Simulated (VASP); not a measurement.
# RbBH4 (F-43m) in VASP: a series of runs

Runs on RbBH4. Level: PBEsol. Tasks: single point, relaxation of cell and atoms.

All numbers are computed with VASP 6.6.1; they aren't measurements. Logs are shortened: lines on timing, memory, paths and dates and some standing lists are left out, and cuts for length are marked.

**1. The cell of the first run**

The structure is cubic, space group F-43m (No. 216). The conventional cell has a = 6.853 Å, b = 6.853 Å, c = 6.853 Å, α = 90.00°, β = 90.00°, γ = 90.00°. Within 3.8 Å of Rb (site symmetry -43m) lie 12 H at 2.89 Å and 6 B at 3.43 Å. B (site symmetry -43m) has 4 H at 1.23 Å within 1.7 Å. Within 1.7 Å of H (site symmetry 3m) lie 1 B at 1.23 Å.

**2. Single point, PBEsol**

INCAR reads:

```
ALGO = Normal
EDIFF = 1E-7
ENCUT = 520
GGA = PS
ISIF = 2
ISMEAR = 0
LASPH = True
LCHARG = False
LREAL = False
LWAVE = False
NBANDS = 17
NELM = 60
PREC = Accurate
SIGMA = 0.01
```

KPOINTS reads:

```
k-points
0
Gamma
  4 4 4
```

POSCAR reads:

```
RbBH4
1.0
    0.0000000000      3.4264155518      3.4264155518
    3.4264155518      0.0000000000      3.4264155518
    3.4264155518      3.4264155518      0.0000000000
Rb B H
1 1 4
Direct
    0.0000000000      0.0000000000      0.0000000000
    0.5000000000      0.5000000000      0.5000000000
    0.6039723024      0.6039723024      0.6039723024
    0.1880830927      0.6039723024      0.6039723024
    0.6039723024      0.6039723024      0.1880830927
    0.6039723024      0.1880830927      0.6039723024
```

Potentials or basis: VASP PAW PBE potentials, release 64 (Rb_sv, B, H).

On the command line:

```bash
cat potpaw_PBE.64/Rb_sv/POTCAR potpaw_PBE.64/B/POTCAR potpaw_PBE.64/H/POTCAR > POTCAR
mpirun -np 1 vasp_std > vasp.out
```

OUTCAR:

```text
EDIFF = 1E-7
   ENCUT = 520
   GGA = PS
   ISIF = 2
   ISMEAR = 0
   LASPH = True
   LREAL = False
   NELM = 60
   PREC = Accurate

 ion  position               nearest neighbor table
   1  0.000  0.000  0.000-   5 2.89   6 2.89   4 2.89   5 2.89   4 2.89   6 2.89   3 2.89   3 2.89
                             3 2.89   4 2.89   5 2.89   6 2.89   2 3.43   2 3.43   2 3.43   2 3.43
   2  0.500  0.500  0.500-   3 1.23   4 1.23   5 1.23   6 1.23   1 3.43   1 3.43   1 3.43   1 3.43
                             1 3.43   1 3.43
   3  0.604  0.604  0.604-   2 1.23   1 2.89   1 2.89   1 2.89
   4  0.188  0.604  0.604-   2 1.23   1 2.89   1 2.89   1 2.89
   5  0.604  0.604  0.188-   2 1.23   1 2.89   1 2.89   1 2.89
   6  0.604  0.188  0.604-   2 1.23   1 2.89   1 2.89   1 2.89

  LATTYP: Found a face centered cubic cell.
 ALAT       =     6.8528311036

  Lattice vectors:

 A1 = (   0.0000000000,   3.4264155518,   3.4264155518)
 A2 = (   3.4264155518,   0.0000000000,   3.4264155518)
 A3 = (   3.4264155518,   3.4264155518,   0.0000000000)

Analysis of symmetry for initial positions (statically):
=====================================================================
 Subroutine PRICEL returns:
 Original cell was already a primitive cell.

 Routine SETGRP: Setting up the symmetry group for a
 face centered cubic supercell.

 Subroutine GETGRP returns: Found 24 space group operations
 (whereof 24 operations were pure point group operations)
 out of a pool of 48 trial point group operations.

The static configuration has the point symmetry T_d .

Analysis of symmetry for dynamics (positions and initial velocities):
=====================================================================
 Subroutine PRICEL returns:
 Original cell was already a primitive cell.

 Routine SETGRP: Setting up the symmetry group for a
 face centered cubic supercell.

 Subroutine GETGRP returns: Found 24 space group operations
 (whereof 24 operations were pure point group operations)
 out of a pool of 48 trial point group operations.

The dynamic configuration has the point symmetry T_d .

 Subroutine INISYM returns: Found 24 space group operations
 (whereof 24 operations are pure point group operations),
 and found     1 'primitive' translations

----------------------------------------------------------------------------------------

                                     Primitive cell

  volume of cell :      80.4545

  direct lattice vectors                    reciprocal lattice vectors
     0.000000000  3.426415552  3.426415552    -0.145925091  0.145925091  0.145925091
     3.426415552  0.000000000  3.426415552     0.145925091 -0.145925091  0.145925091
     3.426415552  3.426415552  0.000000000     0.145925091  0.145925091 -0.145925091

  length of vectors
     4.845683344  4.845683344  4.845683344     0.252749671  0.252749671  0.252749671

  position of ions in fractional coordinates (direct lattice)
     0.000000000  0.000000000  0.000000000
     0.500000000  0.500000000  0.500000000
     0.603972302  0.603972302  0.603972302
     0.188083093  0.603972302  0.603972302
     0.603972302  0.603972302  0.188083093
     0.603972302  0.188083093  0.603972302

  ion indices of the primitive-cell ions
   primitive index   ion index
                 1           1
                 2           2
                 3           3
                 4           4
                 5           5
                 6           6

----------------------------------------------------------------------------------------

 KPOINTS: k-points

Automatic generation of k-mesh.
 Grid dimensions read from file:
 generate k-points for:    4    4    4

 Generating k-lattice:

  Cartesian coordinates                     Fractional coordinates (reciprocal lattice)
    -0.036481273  0.036481273  0.036481273     0.250000000  0.000000000  0.000000000
     0.036481273 -0.036481273  0.036481273     0.000000000  0.250000000  0.000000000
     0.036481273  0.036481273 -0.036481273     0.000000000  0.000000000  0.250000000

  Length of vectors
     0.063187418  0.063187418  0.063187418

  Shift w.r.t. Gamma in fractional coordinates (k-lattice)
     0.000000000  0.000000000  0.000000000

 Subroutine IBZKPT returns following result:
 ===========================================

 Found      8 irreducible k-points:

 Following reciprocal coordinates:
            Coordinates               Weight
  0.000000  0.000000  0.000000      1.000000
  0.250000  0.000000  0.000000      8.000000
  0.500000  0.000000  0.000000      4.000000
  0.250000  0.250000  0.000000      6.000000
  0.500000  0.250000  0.000000     24.000000
 -0.250000  0.250000  0.000000     12.000000
  0.500000  0.500000  0.000000      3.000000
 -0.250000  0.500000  0.250000      6.000000
   k-points           NKPTS =      8   k-points in BZ     NKDIM =      8   number of bands    NBANDS=     17
   number of dos      NEDOS =    301   number of ions     NIONS =      6
   total plane-waves  NPLWV =  46656
   dimension x,y,z NGX =    36 NGY =   36 NGZ =   36
   dimension x,y,z NGXF=    72 NGYF=   72 NGZF=   72
   ions per type =               1   1   4
   NGX,Y,Z   is equivalent  to a cutoff of  12.35, 12.35, 12.35 a.u.
   NGXF,Y,Z  is equivalent  to a cutoff of  24.70, 24.70, 24.70 a.u.
 SYSTEM =  unknown system
   PREC   = accura    normal or accurate (medium, high low for compatibility)
   ISTART =      0    job   : 0-new  1-cont  2-samecut
   ICHARG =      2    charge: 1-file 2-atom 10-const
   ISPIN  =      1    spin polarized calculation?
   LNONCOLLINEAR =      F non collinear calculations
   LSORBIT =      F    spin-orbit coupling
   LASPH  =      T    aspherical Exc in radial PAW
   ENCUT  =  520.0 eV  38.22 Ry    6.18 a.u.   9.01  9.01  9.01*2*pi/ulx,y,z
   NELM   =     60;   NELMIN=  2; NELMDL= -5     # of ELM steps
   EDIFF  = 0.1E-06   stopping-criterion for ELM
   LREAL  =      F    real-space projection
   EDIFFG = 0.1E-05   stopping-criterion for IOM
   NSW    =      0    number of steps for IOM
   IBRION =     -1    ionic relax: 0-MD 1-quasi-New 2-CG
   NFREE  =      0    steps in history (QN), initial steepest desc. (CG)
   ISIF   =      2    stress and relaxation
   ISYM   =      2    0-nonsym 1-usesym 2-fastsym
   POTIM  = 0.5000    time-step for ionic-motion
   TEBEG  =    0.0;   TEEND  =   0.0 temperature during run
   PSTRESS=    0.0 pullay stress
   NELECT =      16.0000    total number of electrons
   NUPDOWN=      -1.0000    fix difference up-down
   EMIN   =  10.00;   EMAX   =-10.00  energy-range for DOS
   EFERMI =   0.00;   METHOD = LEGACY
   ISMEAR =     0;   SIGMA  =   0.01  broadening in eV -4-tet -1-fermi 0-gaus
   EFERMI_NEDOS =   21; number of points for ismear=-14 and -15
   IALGO  =     38    algorithm
   IMIX   =      4    mixing-type and parameters
     AMIX     =   0.40;   BMIX     =  1.00
     AMIX_MAG =   1.60;   BMIX_MAG =  1.00
  volume/ion in A,a.u.               =      13.41        90.49
  Fermi-wavevector in a.u.,A,eV,Ry     =   0.955575  1.805775 12.423801  0.913124
  Thomas-Fermi vector in A             =   2.084425
   LORBIT       =      0    0 simple, 1 ext, 2 COOP (PROOUT), +10 PAW based schemes
   GGA     = PS    functional components
   LHFCALC =     F    Hartree Fock is set to
   AEXX    =    0.0000 exact exchange contribution
   IVDW    =     0    specifies the selected vdW correction
   LEPSILON=     F    determine dielectric tensor
   LRPA    =     F    only Hartree local field effects (RPA)
 non-spin polarized calculation
 Gauss-broadening in eV      SIGMA  =   0.01
  energy-cutoff  :      520.00
  volume of cell :       80.45
 maximum number of plane-waves:      2200
   NGX = 17   NGY = 17   NGZ = 17

 number of electron      15.9999998 magnetization

 Free energy of the ion-electron system (eV)
  ---------------------------------------------------
  ext. energy  EPLUGINS =         0.00000000
  ---------------------------------------------------
  free energy    TOTEN  =       -23.48316521 eV

  energy without entropy =      -23.48316521  energy(sigma->0) =      -23.48316521

 E-fermi :  -3.2821     XC(G=0):  -7.5187

 val. band max:       -3.3332231036   @ k =   0.0000   0.0000   0.0000
 cond. band min:       2.5021402128   @ k =   0.5000   0.5000   0.0000
 fundamental gap:      5.8353633164
 Fermi energy:        -3.2821423485

 k-point     1 :       0.0000    0.0000    0.0000
  band No.  band energies     occupation
      1     -26.9124      2.00000
      2     -11.0003      2.00000
      3     -11.0003      2.00000
      4     -11.0003      2.00000
      5      -9.0757      2.00000
      6      -3.3332      2.00000
[... 9 lines left out ...]
     16      11.4795      0.00000
     17      11.4795      0.00000

 k-point     2 :       0.2500    0.0000    0.0000
  band No.  band energies     occupation
      1     -26.9077      2.00000
      2     -11.2339      2.00000
      3     -11.0070      2.00000
      4     -11.0070      2.00000
      5      -8.6573      2.00000
      6      -3.9343      2.00000
[... 9 lines left out ...]
     16       9.2971      0.00000
     17       9.9196      0.00000

 k-point     3 :       0.5000    0.0000    0.0000
  band No.  band energies     occupation
      1     -26.9030      2.00000
      2     -11.4161      2.00000
      3     -11.0135      2.00000
      4     -11.0135      2.00000
      5      -8.2479      2.00000
      6      -4.5069      2.00000
[... 9 lines left out ...]
     16       8.7834      0.00000
     17       8.7834      0.00000

 k-point     4 :       0.2500    0.2500    0.0000
  band No.  band energies     occupation
      1     -26.9061      2.00000
      2     -11.1879      2.00000
      3     -11.0430      2.00000
      4     -11.0430      2.00000
      5      -8.6792      2.00000
      6      -4.0288      2.00000
[... 9 lines left out ...]
     16       9.3095      0.00000
     17       9.3095      0.00000

 k-point     5 :       0.5000    0.2500    0.0000
  band No.  band energies     occupation
      1     -26.9015      2.00000
      2     -11.2909      2.00000
      3     -11.0920      2.00000
      4     -11.0502      2.00000
      5      -8.4473      2.00000
      6      -4.2475      2.00000
[... 9 lines left out ...]
     16       8.1001      0.00000
     17       9.6296      0.00000

 k-point     6 :      -0.2500    0.2500    0.0000
  band No.  band energies     occupation
      1     -26.9030      2.00000
      2     -11.2998      2.00000
      3     -11.0988      2.00000
      4     -11.0142      2.00000
      5      -8.4088      2.00000
      6      -4.2707      2.00000
[... 9 lines left out ...]
     16       9.3829      0.00000
     17       9.4284      0.00000

 k-point     7 :       0.5000    0.5000    0.0000
  band No.  band energies     occupation
      1     -26.8999      2.00000
      2     -11.2274      2.00000
      3     -11.0862      2.00000
      4     -11.0862      2.00000
      5      -8.6594      2.00000
      6      -4.1233      2.00000
[... 9 lines left out ...]
     16       9.0771      0.00000
     17       9.0771      0.00000

 k-point     8 :      -0.2500    0.5000    0.2500
  band No.  band energies     occupation
      1     -26.8999      2.00000
      2     -11.1762      2.00000
      3     -11.1467      2.00000
      4     -11.1376      2.00000
      5      -8.4774      2.00000
      6      -4.1270      2.00000
[... 9 lines left out ...]
     16       8.7596      0.00000
     17       8.8353      0.00000

------------------------ aborting loop because EDIFF is reached ----------------------------------------

  FORCE on cell =-STRESS in cart. coord.  units (eV):
  Direction    XX          YY          ZZ          XY          YZ          ZX
  --------------------------------------------------------------------------------------
  -------------------------------------------------------------------------------------
  Total       -0.0044680     -0.0044680     -0.0044680      0.0000000      0.0000000     -0.0000000
  in kB       -0.0889759     -0.0889759     -0.0889759      0.0000000      0.0000000     -0.0000000
  external PRESSURE =      -0.0889759 kB  Pullay stress =       0.0000000 kB

 VOLUME and BASIS-vectors are now :
 -----------------------------------------------------------------------------
  energy-cutoff  :      520.00
  volume of cell :       80.45
      direct lattice vectors                 reciprocal lattice vectors
     0.000000000  3.426415552  3.426415552    -0.145925091  0.145925091  0.145925091
     3.426415552  0.000000000  3.426415552     0.145925091 -0.145925091  0.145925091
     3.426415552  3.426415552  0.000000000     0.145925091  0.145925091 -0.145925091

 POSITION                                       TOTAL-FORCE (eV/Angst)
 -----------------------------------------------------------------------------------
      0.00000      0.00000      0.00000         0.000000      0.000000      0.000000
      3.42642      3.42642      3.42642         0.000000      0.000000      0.000000
      4.13892      4.13892      4.13892         0.011439      0.011439      0.011439
      4.13892      2.71391      2.71391         0.011439     -0.011439     -0.011439
      2.71391      2.71391      4.13892        -0.011439     -0.011439      0.011439
      2.71391      4.13892      2.71391        -0.011439      0.011439     -0.011439
 -----------------------------------------------------------------------------------
    total drift:                               -0.000000     -0.000000     -0.000000

  FREE ENERGIE OF THE ION-ELECTRON SYSTEM (eV)
  ---------------------------------------------------
  free  energy   TOTEN  =       -23.4831652063 eV

  energy  without entropy=      -23.4831652063  energy(sigma->0) =      -23.48316521
```

Wall time 17 s (1 thread of Intel Xeon 8259CL, shared host); peak memory 0.2 GiB.

What came out:

```yaml
Free_energy: -23.4832 eV
Pressure: 0.0 GPa
Largest_force: 0.020 eV/Å
Band_gap_on_the_k_mesh: 5.84 eV (least direct gap 5.94 eV)
```

Forces on the atoms (eV/Å):
```
Rb   0.000  0.000  0.000
B    0.000  0.000  0.000
H    0.011  0.011  0.011
H    0.011 -0.011 -0.011
H   -0.011 -0.011  0.011
H   -0.011  0.011 -0.011
```

Caveat: the PAW data sets were made with another functional, which shifts forces and pressure a little. A k mesh can miss the band edges.

**3. Relaxation of cell and atoms, PBEsol**

This run uses another cell than the first one, of 13.73 Å³/atom.

INCAR reads:

```
PREC = Accurate
ENCUT = 600
EDIFF = 1E-6
ISMEAR = 0
SIGMA = 0.01
LREAL = False
LASPH = True
NELM = 100
ALGO = Normal
ISIF = 3
LWAVE = False
LCHARG = False
GGA = PS
IBRION = 2
NSW = 60
EDIFFG = -0.01
```

KPOINTS reads:

```
regular mesh
0
Gamma
  4 4 4
```

POSCAR reads:

```
RbBH4
1.0
    0.0000000000      3.4532402200      3.4532402200
    3.4532402200      0.0000000000      3.4532402200
    3.4532402200      3.4532402200      0.0000000000
Rb B H
1 1 4
Direct
    0.0000000000      0.0000000000      0.0000000000
    0.5000000000      0.5000000000      0.5000000000
    0.6024152006      0.6024152006      0.6024152006
    0.1927543981      0.6024152006      0.6024152006
    0.6024152006      0.6024152006      0.1927543981
    0.6024152006      0.1927543981      0.6024152006
```

Potentials or basis: VASP PAW PBE potentials, release 64 (Rb_sv, B, H).

On the command line:

```bash
cat potpaw_PBE.64/Rb_sv/POTCAR potpaw_PBE.64/B/POTCAR potpaw_PBE.64/H/POTCAR > POTCAR
mpirun -np 1 vasp_std > vasp.out
```

Wall time 61 s (1 thread of Intel Xeon 8259CL, shared host); peak memory 0.25 GiB.

It converged, with:

| Item | Value |
| --- | --- |
| Free energy | -23.4862 eV |
| Relaxed volume | 13.30 Å³/atom |
| Relaxed cell | a = 4.833 Å, b = 4.833 Å, c = 4.833 Å, α = 60.00°, β = 60.00°, γ = 60.00° |
| Space group after relaxing (to 0.1 Å) | F-43m (No. 216) |
| Energy gained by relaxing | 1.0 meV/atom |
| Ionic steps | 6 |
| Pressure after relaxing | 0.1 GPa |
| Band gap on the k mesh | 5.82 eV (least direct gap 5.93 eV) |

The path:
```csv
step,energy change (eV),largest force (eV/Å),pressure (GPa),volume (Å³)
1,0.0000,0.2067,0.30,82.36
2,-0.0036,0.0170,-0.40,82.67
3,-0.0037,0.0145,-0.31,82.62
4,-0.0043,0.0128,-0.27,82.34
5,-0.0056,0.0078,-0.15,81.49
6,-0.0058,0.0019,0.12,79.82
```

Final structure:
```xyz
6
Lattice="0.0000 3.4174 3.4174 3.4174 0.0000 3.4174 3.4174 3.4174 0.0000" Properties=species:S:1:pos:R:3 pbc="T T T"
Rb    0.0000    0.0000    0.0000
B     3.4174    3.4174    3.4174
H     4.1302    4.1302    4.1302
H     4.1302    2.7045    2.7045
H     2.7045    2.7045    4.1302
H     2.7045    4.1302    2.7045
```

Levels at points of the mesh, in eV from the valence-band top:
| k point | band 5 | band 6 | band 7 | band 8 | band 9 | band 10 | band 11 | band 12 |
| --- | --- | --- | --- | --- | --- | --- | --- | --- |
| (0.00, 0.00, 0.00) | -5.76 | 0.00 | 0.00 | 0.00 | 6.26 | 7.46 | 7.46 | 7.46 |
| (0.50, 0.00, 0.00) | -4.90 | -1.19 | -0.28 | -0.28 | 7.19 | 8.44 | 9.72 | 9.72 |
| (0.50, 0.50, 0.00) | -5.33 | -0.80 | -0.11 | -0.11 | 5.82 | 8.36 | 9.88 | 10.29 |

Caveat: the PAW data sets were made with another functional, which shifts forces and pressure a little. A k mesh can miss the band edges.
